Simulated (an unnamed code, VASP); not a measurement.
# YCl3 (YCl3 monolayer (from C2/m)) in two plane-wave programs, part 2 of 2

One calculation is typed for both programs; each brings its own data sets. How far apart do they land? The cell is taken from a series of runs on this material, whose earlier steps may have relaxed, scaled, displaced or heated it; both programs get it as it stands.

VASP 6.6.1 and the unnamed code.

So far: Starting point; the unnamed code: single point, PBE0; VASP: single point, PBE0.

### Step 3. VASP: single point, PBE0 (continued)

Level of this step: PBE0; plane waves and PAW (Y_sv, Cl) (VASP).

Numbers of over 12 decimals in the logs are rounded to 6 here.

OUTCAR, selected parts (step 3):

```text
ion  position               nearest neighbor table
   1  0.705  0.038  0.500-   3 2.66   6 2.66   8 2.66   5 2.66   4 2.66   7 2.66   2 4.03   2 4.03
                             2 4.03
   2  0.038  0.705  0.500-   6 2.66   3 2.66   4 2.66   7 2.66   8 2.66   5 2.66   1 4.03   1 4.03
                             1 4.03
   3  0.996  0.996  0.545-   1 2.66   2 2.66
   4  0.372  0.747  0.545-   2 2.66   1 2.66
   5  0.747  0.372  0.545-   1 2.66   2 2.66
   6  0.747  0.747  0.455-   2 2.66   1 2.66
   7  0.996  0.371  0.455-   2 2.66   1 2.66
   8  0.371  0.996  0.455-   1 2.66   2 2.66

  LATTYP: Found a base centered orthorhombic cell.
 ALAT       =     6.9847803797
 B/A-ratio  =     1.7302256623
 C/A-ratio  =     4.7245579969

 Subroutine GETGRP returns: Found  4 space group operations
 (whereof  2 operations were pure point group operations)

The static configuration has the point symmetry C_1h.
 The point group associated with its full space group is C_2h.

 Found      3 irreducible k-points:

   k-points           NKPTS =      3   k-points in BZ     NKDIM =      4   number of bands    NBANDS=     40

   dimension x,y,z NGX =    48 NGY =   48 NGZ =  216
   dimension x,y,z NGXF=    96 NGYF=   96 NGZF=  432

   ENCUT  =  400.0 eV  29.40 Ry    5.42 a.u.  11.38 11.38 53.81*2*pi/ulx,y,z

   NELECT =      64.0000    total number of electrons

 k-points in reciprocal lattice and weights: Automatic mesh
   0.00000000  0.00000000  0.00000000       0.250
   0.50000000  0.00000000  0.00000000       0.500
   0.50000000  0.50000000  0.00000000       0.250

  exchange ACFDT corr.  =         0.00000000  see jH, gK, PRB 81, 115126

 dipolmoment           0.000000      0.000000     -0.000001 electrons x Angstroem

 average (electrostatic) potential at core
       1 -41.2173       2 -41.2173       3 -95.8161       4 -95.8166       5 -95.8166
       6 -95.8161       7 -95.8167       8 -95.8167

 E-fermi :  -8.4935

 k-point     1 :       0.0000    0.0000    0.0000
  band No.  band energies     occupation
    ...
     28      -8.6439      2.00000
     29      -8.6436      2.00000
     30      -8.6208      2.00000
     31      -8.6069      2.00000
     32      -8.6055      2.00000
     33      -0.8207      0.00000
     34      -0.6085      0.00000
     35      -0.6081      0.00000
     36      -0.6025      0.00000
     37      -0.5618      0.00000
    ...

 k-point     2 :       0.5000    0.0000    0.0000
  band No.  band energies     occupation
    ...
     28      -8.8272      2.00000
     29      -8.7024      2.00000
     30      -8.6736      2.00000
     31      -8.5729      2.00000
     32      -8.5427      2.00000
     33      -1.1945      0.00000
     34      -1.0723      0.00000
     35      -0.6993      0.00000
     36      -0.6294      0.00000
     37      -0.1504      0.00000
    ...

 k-point     3 :       0.5000    0.5000    0.0000
  band No.  band energies     occupation
    ...
     28      -8.8272      2.00000
     29      -8.7013      2.00000
     30      -8.6740      2.00000
     31      -8.5726      2.00000
     32      -8.5446      2.00000
     33      -1.1945      0.00000
     34      -1.0718      0.00000
     35      -0.7004      0.00000
     36      -0.6297      0.00000
     37      -0.1509      0.00000
    ...

  Total       -1.0729508     -1.0809986     -1.1985762     -0.0070233      0.0010083      0.0005844
  in kB       -1.2342359     -1.2434934     -1.3787452     -0.0080790      0.0011598      0.0006722
  external PRESSURE =      -1.2854915 kB  Pullay stress =       0.0000000 kB

  energy-cutoff  :      400.00
  volume of cell :     1392.81
      direct lattice vectors                 reciprocal lattice vectors
     6.979255913 -0.008392154  0.000000000     0.143380803  0.082376964 -0.000000000
    -3.476834709  6.051586893  0.000000000     0.000198836  0.165360151 -0.000000000
     0.000000000  0.000000000 33.000000000    -0.000000000 -0.000000000  0.030303030

 POSITION                                       TOTAL-FORCE (eV/Angst)
 -----------------------------------------------------------------------------------
      4.78527      0.22478     16.50000         0.000411     -0.000238      0.000000
     -2.18383      4.26382     16.50000        -0.000411      0.000238      0.000000
      3.48821      6.01868     17.99890        -0.028168     -0.048602     -0.114365
     -0.00276      4.51498     17.99815        -0.028718      0.049352     -0.115043
      3.91893      2.24211     17.99815         0.057098     -0.000384     -0.115043
      2.61565      4.51312     15.00110         0.028168      0.048602      0.114365
      5.66177      2.23811     15.00185        -0.057098      0.000384      0.115043
     -0.87264      6.02522     15.00185         0.028718     -0.049352      0.115043
 -----------------------------------------------------------------------------------
    total drift:                                0.000120      0.000205     -0.000011

  FREE ENERGIE OF THE ION-ELECTRON SYSTEM (eV)
  ---------------------------------------------------
  free  energy   TOTEN  =       -53.9566384759 eV

  energy  without entropy=      -53.9566384759  energy(sigma->0) =      -53.95663848

 vacuum level on the upper side and lower side of the slab         1.218         1.218

 total charge
# of ion       s       p       d       f       tot
--------------------------------------------------
    1        2.157   6.368   0.746   0.087   9.358
    2        2.157   6.368   0.746   0.087   9.358
    3        1.590   3.579   0.000   0.000   5.169
    4        1.590   3.579   0.000   0.000   5.169
    5        1.590   3.579   0.000   0.000   5.169
    6        1.590   3.579   0.000   0.000   5.169
    7        1.590   3.579   0.000   0.000   5.169
    8        1.590   3.579   0.000   0.000   5.169
--------------------------------------------------
tot         13.853  34.211   1.492   0.174  49.730
```

### Step 4. Differences

Known differences besides the potentials themselves: exact exchange at q = 0 is treated differently, which shows on coarse meshes; VASP keeps PBE cores, the unnamed code makes them for the functional; fixed occupations in the unnamed code, narrow Gaussian smearing in VASP; the unnamed code cuts the interaction across the vacuum, VASP repeats the sheet with a dipole correction (LDIPOL); the cutoff is 420 eV in the unnamed code and 400 eV in VASP; VASP takes a coarser grid for exact exchange (PRECFOCK = Fast). Total energies have different zeros and are not compared.

Compared:

```csv
quantity,unnamed code,VASP,difference
gap on the k mesh (eV),7.336,7.348,-0.012
```

Forces (eV/Å; atoms numbered as in POSCAR):

```csv
atom,"unnamed code x, y, z","VASP x, y, z"
Y1,"0.000, 0.000, 0.000","0.000, 0.000, 0.000"
Y2,"0.000, 0.000, 0.000","0.000, 0.000, 0.000"
Cl3,"-0.026, -0.045, -0.104","-0.028, -0.049, -0.114"
Cl4,"-0.026, 0.045, -0.105","-0.029, 0.049, -0.115"
Cl5,"0.052, 0.000, -0.105","0.057, 0.000, -0.115"
Cl6,"0.026, 0.045, 0.104","0.028, 0.049, 0.114"
Cl7,"-0.052, 0.000, 0.105","-0.057, 0.000, 0.115"
Cl8,"0.026, -0.045, 0.105","0.029, -0.049, 0.115"
```

The forces differ by 5.8 meV/Å r.m.s., which is 9.0 % of the r.m.s. force of 0.064 eV/Å (both taken over all components). A gap on the mesh is an upper bound, since the band edges may lie between its points. Where the cell holds vacuum, a pressure given here is an average over it and none of the material.

### Step 5. Summary of results

| Item | Value |
| --- | --- |
| r.m.s. force difference (single point, PBE0) | 5.8 meV/Å |

The r.m.s. force difference is 5.8 meV/Å (single point, PBE0), within the 12 meV/Å picked in this series as the mark of a large difference. Such differences can come from data sets, numerical settings and the points named under the comparisons, not from the functional's error against experiment.

What the underlying runs cost (SCF, PBE0, YCl3, 8 atoms, k-mesh 2×2×1), on shared hosts:

| program | cutoff | hardware | wall time |
| --- | --- | --- | --- |
| VASP | 400 eV | 1 × NVIDIA H100 80GB HBM3 (shared with other runs) with 1 MPI rank × 3 threads of AMD EPYC 7R13 (Zen 3) | not given |
| unnamed code | 420 eV | 4 threads of Arm Neoverse V1 | 2.4 min |

[Lines on the potential files, build, host, timing and source positions are cut from VASP's logs without a mark.]

[Logs are printed without paths, hosts, clocks, repeated set-up lines and the standing remarks that a program may print on its own settings, such as how far it seeks lower states.]

[Hosts, paths, dates, database ids (printed as entryN), source tags and the programs' standing remarks are cut or masked in the printed files.]

[VASP runs that did not converge can be left out without a line of their own.]
